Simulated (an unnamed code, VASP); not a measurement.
# CsAu in two plane-wave programs

One calculation is typed for both programs; each brings its own data sets and cutoff. How far apart do they land? The cell is taken from a series of VASP runs on this material, whose earlier steps may have relaxed, scaled or displaced it; both programs get it as it stands.

Calculated with the unnamed code; plane waves, with VASP 6.6.1 beside it; relaxation of cell and atoms at LDA.

## Step 1: Set-up

It takes space group Pm-3m (No. 221, cubic). The conventional cell has a = 4.058 Å, b = 4.058 Å, c = 4.058 Å, α = 90.00°, β = 90.00°, γ = 90.00°. Au has 8 Cs at 3.51 Å nearest. Nearest to Cs lie 8 Au at 3.51 Å. Farther neighbours are not listed.

## Step 2: VASP: relaxation of cell and atoms, LDA

The relaxed volume is the usual yardstick between codes: its relative difference is about their pressure difference at one cell divided by the bulk modulus.

Lines of VASP's logs that name or quote its potential files are left out.

INCAR

```
SYSTEM = CsAu
PREC = Accurate
ENCUT = 450
EDIFF = 1E-06
NELM = 100
ISMEAR = 1
SIGMA = 0.15
LREAL = .FALSE.
ALGO = Normal
GGA = CA
NBANDS = 16
LASPH = .TRUE.
LORBIT = 11
LWAVE = .FALSE.
LCHARG = .FALSE.
KPAR = 4
IBRION = 2
NSW = 50
ISIF = 3
EDIFFG = -0.006
```

POSCAR

```
CsAu
1.0
    4.0582595816      0.0000000000      0.0000000000
    0.0000000000      4.0582595816      0.0000000000
    0.0000000000      0.0000000000      4.0582595816
Au Cs
1 1
Direct
    0.0000000000      0.0000000000      0.0000000000
    0.5000000000      0.5000000000      0.5000000000
```

KPOINTS

```
Automatic mesh
0
Gamma
10 10 10
0 0 0
```

PAW data sets: Au and Cs_sv (LDA family, release 64).

Started as:

```console
mpirun -np 4 vasp_std
```

Numbers of over 12 decimals in the logs are rounded to 6 here.

Log:

```text
[banner, memory and clock lines left out]
running    4 mpi-ranks, on    1 nodes
 distrk:  each k-point on    1 cores,    4 groups
 distr:  one band on    1 cores,    1 groups

 POSCAR found type information on POSCAR AuCs
 POSCAR found :  2 types and       2 ions
 LDA part: xc-table for (Slater(with rela. corr.)+CA(PZ))
 , standard interpolation
 POSCAR, INCAR and KPOINTS ok, starting setup
 FFT: planning ... GRIDC
 FFT: planning ... GRID_SOFT
 FFT: planning ... GRID
 WAVECAR not read
 entering main loop
       N       E                     dE             d eps       ncg     rms          rms(c)
DAV:   1     0.102988941512E+03    0.10299E+03   -0.84132E+03  1816   0.961E+02
DAV:   2    -0.168675733257E+01   -0.10468E+03   -0.98306E+02  2320   0.199E+02
DAV:   3    -0.593109626703E+01   -0.42443E+01   -0.42372E+01  2216   0.423E+01
DAV:   4    -0.595890064296E+01   -0.27804E-01   -0.27803E-01  2112   0.369E+00
DAV:   5    -0.595914377884E+01   -0.24314E-03   -0.24314E-03  2360   0.333E-01    0.264E+00
DAV:   6    -0.582923739930E+01    0.12991E+00   -0.33213E-01  1864   0.412E+00    0.970E-01
DAV:   7    -0.580383205135E+01    0.25405E-01   -0.22694E-02  2032   0.963E-01    0.530E-01
DAV:   8    -0.579722199694E+01    0.66101E-02   -0.13485E-02  2096   0.768E-01    0.192E-01
DAV:   9    -0.579711203185E+01    0.10997E-03   -0.87099E-04  1928   0.169E-01    0.163E-02
DAV:  10    -0.579711082665E+01    0.12052E-05   -0.13477E-05  2368   0.252E-02    0.998E-03
DAV:  11    -0.579711155514E+01   -0.72849E-06   -0.26881E-06  2232   0.990E-03
   1 F= -.57971116E+01 E0= -.57971145E+01  d E =-.579711E+01
 curvature:   0.00 expect dE= 0.000E+00 dE for cont linesearch  0.000E+00
 trial: gam= 0.00000 g(F)=  0.000E+00 g(S)=  0.950E-06 ort = 0.000E+00 (trialstep = 0.100E+01)
 search vector abs. value=  0.950E-06
 reached required accuracy - stopping structural energy minimisation
```

From OUTCAR (step 2):

```text
ion  position               nearest neighbor table
   1  0.000  0.000  0.000-
   2  0.500  0.500  0.500-

  LATTYP: Found a simple cubic cell.
 ALAT       =     4.0582595816

 Subroutine GETGRP returns: Found 48 space group operations
 (whereof 48 operations were pure point group operations)

The static configuration has the point symmetry O_h .

 Found     56 irreducible k-points:

   k-points           NKPTS =     56   k-points in BZ     NKDIM =     56   number of bands    NBANDS=     16

   dimension x,y,z NGX =    28 NGY =   28 NGZ =   28
   dimension x,y,z NGXF=    56 NGYF=   56 NGZF=   56

   ENCUT  =  450.0 eV  33.07 Ry    5.75 a.u.   7.02  7.02  7.02*2*pi/ulx,y,z

   NELECT =      20.0000    total number of electrons

 k-points in reciprocal lattice and weights: Automatic mesh
   0.00000000  0.00000000  0.00000000       0.001
   0.10000000  0.00000000  0.00000000       0.006
   0.20000000  0.00000000  0.00000000       0.006
   0.30000000  0.00000000  0.00000000       0.006
   0.40000000  0.00000000  0.00000000       0.006
   0.50000000  0.00000000  0.00000000       0.003
   0.10000000  0.10000000  0.00000000       0.012
   0.20000000  0.10000000  0.00000000       0.024
   0.30000000  0.10000000  0.00000000       0.024
[...]
0.50000000  0.50000000  0.40000000       0.006
   0.50000000  0.50000000  0.50000000       0.001

 average (electrostatic) potential at core
       1 -69.2233       2 -46.9145

 E-fermi :   3.0084

 k-point     1 :       0.0000    0.0000    0.0000
  band No.  band energies     occupation
    ...
      6      -0.1953      2.00000
      7      -0.1953      2.00000
      8       0.3866      2.00000
      9       0.3866      2.00000
     10       0.3866      2.00000
     11       6.7409      0.00000
     12       6.7409      0.00000
     13       9.8675      0.00000
     14       9.8675      0.00000
     15       9.8675      0.00000
    ...

 k-point     2 :       0.1000    0.0000    0.0000
  band No.  band energies     occupation
    ...
      6      -0.1814      2.00000
      7      -0.1308      2.00000
      8       0.3913      2.00000
      9       0.3935      2.00000
     10       0.3935      2.00000
     11       6.7243      0.00000
     12       6.7566      0.00000
     13       9.3810      0.00000
     14       9.3810      0.00000
     15       9.3993      0.00000
    ...

 k-point     3 :       0.2000    0.0000    0.0000
  band No.  band energies     occupation
    ...
      6       0.0232      2.00000
      7       0.0398      2.00000
      8       0.4034      2.00000
      9       0.4131      2.00000
     10       0.4131      2.00000
     11       6.3760      0.00000
     12       6.6790      0.00000
     13       8.5665      0.00000
     14       8.5665      0.00000
     15       9.1634      0.00000
    ...

  Total        0.0036228      0.0036228      0.0036228      0.0000000      0.0000000      0.0000000
  in kB        0.0868427      0.0868427      0.0868427      0.0000000      0.0000000      0.0000000
  external PRESSURE =       0.0868427 kB  Pullay stress =       0.0000000 kB

  energy-cutoff  :      450.00
  volume of cell :       66.84
      direct lattice vectors                 reciprocal lattice vectors
     4.058259582  0.000000000  0.000000000     0.246411049  0.000000000  0.000000000
     0.000000000  4.058259582  0.000000000     0.000000000  0.246411049  0.000000000
     0.000000000  0.000000000  4.058259582     0.000000000  0.000000000  0.246411049

 POSITION                                       TOTAL-FORCE (eV/Angst)
 -----------------------------------------------------------------------------------
      0.00000      0.00000      0.00000         0.000000      0.000000      0.000000
      2.02913      2.02913      2.02913         0.000000      0.000000      0.000000
 -----------------------------------------------------------------------------------
    total drift:                                0.000000      0.000000      0.000000

  FREE ENERGIE OF THE ION-ELECTRON SYSTEM (eV)
  ---------------------------------------------------
  free  energy   TOTEN  =        -5.7971115551 eV

  energy  without entropy=       -5.7971203473  energy(sigma->0) =       -5.79711449

 reached required accuracy - stopping structural energy minimisation

 total charge
# of ion       s       p       d       tot
------------------------------------------
    1        0.841   0.030   8.795   9.667
    2        1.840   4.641   0.075   6.555
--------------------------------------------------
tot          2.681   4.671   8.870  16.222

[... 3 further parts left out ...]
```

Methfessel-Paxton smearing is not meant for a cell with a gap. The run keeps the 48 symmetry operations of its start, so it cannot find a distortion of lower symmetry.

## Step 3: unnamed code: relaxation of cell and atoms, LDA

The unnamed code runs on its default PAW (the set named soft_2) files.

The same cell, functional (in two slightly different forms), mesh and smearing now go to the unnamed code, which takes its cutoff from its data sets.

input.yaml

```yaml
crystal:
  lattice:
    - [4.0582595816, 0.0, 0.0]
    - [0.0, 4.0582595816, 0.0]
    - [0.0, 0.0, 4.0582595816]
  atoms:
    - { symbol: Au, position: [0.0, 0.0, 0.0] }
    - { symbol: Cs, position: [0.5, 0.5, 0.5] }
hamiltonian:
  xc: lda
  pseudopotentials: { kind: paw }
kpoints:
  mp_grid: { grid: [10, 10, 10] }
scf:
  occupations: { method: methfessel_paxton, width: 0.15 }
relax:
  f_tol: 0.01
  max_steps: 60
  cell: { stress_tol: 0.05 }
output:
  forces: true
  stress: true
```

Started as:

```console
dft run input.yaml --threads 4 --pin off --max-ram 9216MiB --backend cpu --events-out ev --progress --plain --runs-dir out
```

Log:

```text
Engine: dft, aarch64-unknown-linux-gnu
Pseudopotentials: kind: paw
Pseudopotential: Au, paw, valence charge 19, recommended cutoff 420 eV (normal), Au.paw
Pseudopotential: Cs, paw, valence charge 9, recommended cutoff 420 eV (normal), Cs.paw
Functional definition: SPW92
  exchange = slater_x
  correlation = pw_c
Crystal: 2 atoms, lattice volume = 66.837 Å³
Basis set: ecut = 420 eV, 1309 PW (Γ)
Bands: 18, of which v1, the nominal top of the filled ones, is band 14 counted from 1 (13 counted from 0)
Symmetry: 48 space group operations
Space group: Pm-3m (ITA 221), of the structure as read, at distance tolerance 4.1e-5 Å
k-points: 56 of 1000
Non-local potential: Au, projectors of the file, l = 0: 3, l = 1: 2, l = 2: 2, l = 3: 1
Non-local potential: Cs, projectors of the file, l = 0: 3, l = 1: 2, l = 2: 2, l = 3: 2
PAW form: soft (Blöchl's): semilocal exchange-correlation on the pseudo side does not see the compensation charge
PAW frozen core: Au, regenerated for the run's functional, and the local potential with it (the file was generated under x = pbe(κ = 0.804, μ = 0.219515), c = pbe(β = 0.066725))
PAW frozen core: Cs, regenerated for the run's functional, and the local potential with it (the file was generated under x = pbe(κ = 0.804, μ = 0.219515), c = pbe(β = 0.066725))
PAW one-centre angular grid: Au, 590 points (default); XC on 64 Gauss nodes
PAW one-centre angular grid: Cs, 194 points (default); XC on 64 Gauss nodes
Initial density: superposition of atomic densities (neutral atoms: chi_scale 0, normalization atom), corrected by the library's trained network
Initial wavefunctions: pseudopotential atomic-orbital guess
Functional: x = slater, c = lda
SCF iter   1: F=—  HF=-18370.198360 eV  |F-HF|=—  |Δ(HF+E_count)|=         —  Δρ=3.99e-3  dr2=8.05e-3  ethr=1.77e-3  ⟨swp⟩=5.4  Hψ=4962  notcnv=0
preconditioner: auto → Resta (q_TF=auto, 2.360 Å⁻¹)  ε∞=6.3  [insulator: Δε(μ)=0.681 eV  Ē_g=8.395 eV  σ=0.150 eV  W_gap=1.01  n_scr=18 (ndim 8)  ℏωp=19.3 eV  f_vac=0.000  D(μ)=-0.00/eV (n_scr^D=0)  ε∞_Penn≈6.3]
SCF iter   2: F=—  HF=-18370.196728 eV  |F-HF|=—  |Δ(HF+E_count)|=   1.63e-3  S|Δr|=    0.00e0  Δρ=2.06e-3  dr2=1.70e-3  ethr=2.88e-5  ⟨swp⟩=2.5  Hψ=1865  notcnv=0
SCF iter   3: F=—  HF=-18370.196241 eV  |F-HF|=—  |Δ(HF+E_count)|=   4.88e-4  S|Δr|=    0.00e0  Δρ=4.37e-4  dr2=1.40e-4  ethr=6.07e-6  ⟨swp⟩=1.8  Hψ=1642  notcnv=0
SCF iter   4: F=—  HF=-18370.196212 eV  |F-HF|=—  |Δ(HF+E_count)|=   2.84e-5  S|Δr|=    0.00e0  Δρ=1.06e-4  dr2=9.57e-6  ethr=5.00e-7  ⟨swp⟩=2.6  Hψ=1593  notcnv=0
SCF iter   5: F=—  HF=-18370.196210 eV  |F-HF|=—  |Δ(HF+E_count)|=   2.49e-6  S|Δr|=    0.00e0  Δρ=2.98e-5  dr2=6.28e-7  ethr=3.42e-8  ⟨swp⟩=2.0  Hψ=1525  notcnv=0
SCF iter   6: F=-18370.196210 eV  HF=-18370.196210 eV  |F-HF|=2.33e-8  |Δ(HF+E_count)|=   6.89e-8  S|Δr|=    0.00e0  Δρ=6.47e-6  dr2=3.86e-8  ethr=3.57e-10  ⟨swp⟩=4.9  Hψ=3542  notcnv=0
SCF 1 converged in 6 iterations: F = -18370.196210 eV  dr2 = 3.86e-8
  greatest PAW one-centre occupation: 1.002 electrons in one spin orbital (limit 2), on the Au atom at site 0 (counted from 0), in its partial waves of l = 0
relax step   1: F+E_penalty+E_count = -18370.19620976 eV  Δ(F+E_penalty+E_count) = +0.000e0 eV  max|allowed force component| = 2.892e-30 eV/Å  Δτ_max = 0.0000 Å  P = -0.206 GPa  Ω = 66.837 Å³  (6 SCF iters, dr2 threshold 1.00e-7 eV, accepted)
[...]
relax step   2: F+E_penalty+E_count = -18370.19655765 eV  Δ(F+E_penalty+E_count) = -3.479e-4 eV  max|allowed force component| = 3.533e-31 eV/Å  Δτ_max = 0.0000 Å  P = -0.101 GPa  Ω = 66.492 Å³  energy of the carried Pulay correction = +1.634e-5 eV  (5 SCF iters, dr2 threshold 1.06e-7 eV, accepted)
[...]
relax step   3: F+E_penalty+E_count = -18370.19667594 eV  Δ(F+E_penalty+E_count) = -1.183e-4 eV  max|allowed force component| = 6.574e-31 eV/Å  Δτ_max = 0.0000 Å  P = +0.002 GPa  Ω = 66.164 Å³  energy of the carried Pulay correction = +3.195e-5 eV  (5 SCF iters, dr2 threshold 2.55e-8 eV, accepted)
[...]
relax step   4: F+E_penalty+E_count = -18370.19664024 eV  Δ(F+E_penalty+E_count) = +3.570e-5 eV  max|allowed force component| = 7.889e-31 eV/Å  Δτ_max = 0.0000 Å  P = +0.002 GPa  Ω = 66.164 Å³  stress off target by 2.35e-3 GPa  SCF on the basis re-selected at this cell (its energy is not comparable with the rows above)  (6 SCF iters)
basis re-selected at this cell: Δ(F+E_penalty+E_count) = +3.570e-5 eV, ΔP = +0.001 GPa vs the last step (what re-selecting the basis moved, of the pressure what is left beyond the Pulay correction that the steps carried, after the strain that the cell walked since its last selection, with what the two solves' SCF thresholds leave and, on support functions, any second-order correction that the steps lacked; it is no m [...]
SCF converged after 6 iterations
Stability not checked: this state was not tested for a lower state beside it, because cold or Methfessel-Paxton smearing, or corrected tetrahedra, fill the levels in a way that the test cannot read (fill_not_monotonic; see scf.lower_state_search)
Free energy (F): -18370.196640 eV
Harris-Foulkes:  -18370.196640 eV  (|F-HF|=7.28e-12)
Internal energy: -18370.196648 eV  (E = F + TS)
E sigma→0 (E₀):  -18370.196642 eV
Entropy (-TS):   0.000008 eV (0.004 meV/atom)
Fermi energy:    8.987079 eV
Step filling:    the computed levels leave a gap of 0.6832 eV = 4.6 smearing widths at the electron count; against every level under it full and every level over it empty, smearing changes F+E_penalty+E_count by +6.81e-4 meV and its σ→0 estimate by -1.20e-3 meV
--- Per-component energies (eV) ---
  E_band       = -418.359560
  E_kinetic    = 752.640784
  E_local      = -3088.500226  (includes V_loc(G=0)·N_el)
  E_nonlocal   = 113.156683
  E_hartree    = 1300.065417
  E_xc         = -400.337956
  E_vxc        = -402.687741  (∫ρ·V_xc dr)
  E_paw        = -14327.376590  (= ΣΔE_a)
  E_vpaw       = -393.101382  (= ΣTr[D̂ρ^β])
  E_aug_tail   = 0.001289  (compensation charges beyond the density's cutoff)
  E_ewald      = -2720.639323
  E_core_change = 0.793274  (= ΣΔE_core)
  E_smearing   = 0.000008  (= −TS)
  E_closure    = 0.000000  (closes the sum)
  Σ components = -18370.196640   (vs F -18370.196640, Δ=0.00e0)
--- Forces (eV/Å), atoms counted from 1 ---
  atom   1  Au    -0.00000000     0.00000000    -0.00000000
  atom   2  Cs     0.00000000     0.00000000    -0.00000000
  max |Σ_I F_I| component: 1.45e-30 eV/Å
--- Stress (GPa, compression-positive) ---
        0.002345       0.000000       0.000000
       -0.000000       0.002345      -0.000000
        0.000000      -0.000000       0.002345
  P = ⅓ Tr σ = 0.0023 GPa (0.023 kbar)
--- Relaxed structure (3 steps of the walk, 3 accepted, 1 SCFs on fresh bases) ---
  F+E_penalty+E_count = -18370.19664024 eV   max|allowed force component| = 7.889e-31 eV/Å   (the final SCF, on the basis selected at the relaxed cell)
  cell:  # Å, volume = 66.1636 Å³
    - [4.044576, 0, 0]
    - [0, 4.044576, 0.0]
    - [0, 0.0, 4.044576]
  atoms:
    - { symbol: Au, position: [0, 0, 0] }
    - { symbol: Cs, position: [0.500000, 0.500000, 0.500000] }
```

Run time: 5.8 s. Hardware: 4 threads of Arm Neoverse N1, shared host; peak memory 0.4 GiB; 21 s of CPU time.

## Step 4: Differences

Known differences besides the potentials themselves: the two LDA forms differ slightly; both relaxations stop at a tolerance, which leaves soft axes loose, and VASP keeps its plane-wave basis; the data sets hold 28 valence electrons in the unnamed code (default PAW (the set named soft_2) files) and 20 in VASP; the cutoff is 420 eV in the unnamed code and 450 eV in VASP; VASP's log shows a relativistic correction to its local exchange, the unnamed code's none; the unnamed code adds a Pulay correction to the stress that steers its cell, VASP none. Total energies have different zeros and are not compared.

The two programs side by side:

```
                                         quantity  unnamed  VASP  difference
                                      volume (Å³)   66.16  66.84     -1.01 %
edge a after relaxation, in the typed setting (Å)   4.045  4.058     -0.34 %
```

The walks stopped with 0.00 GPa left in the unnamed code and 0.01 GPa in VASP; each walk ends within a tolerance, so the volume difference is uncertain by about these residues over the bulk modulus, most in soft cells.

## Step 5: Summary of results

```
difference in volume (relaxation of cell and atoms, LDA) : -1.0 %
```

**Reading.** The difference in volume is -1.0 % (relaxation of cell and atoms, LDA), within the 1.2 % picked in this series as the mark of a large difference, as far as the stopping tolerances let one tell. How closely two codes agree says nothing of how well the functional describes the real material.

[Lines on the potential files, build, host, timing and source positions are cut from VASP's logs without a mark.]

[Logs are printed without paths, hosts, clocks, repeated set-up lines and the standing remarks that a program may print on its own settings, such as how far it seeks lower states.]

[Hosts, paths, dates, database ids (printed as entryN), source tags and the programs' standing remarks are cut or masked in the printed files.]
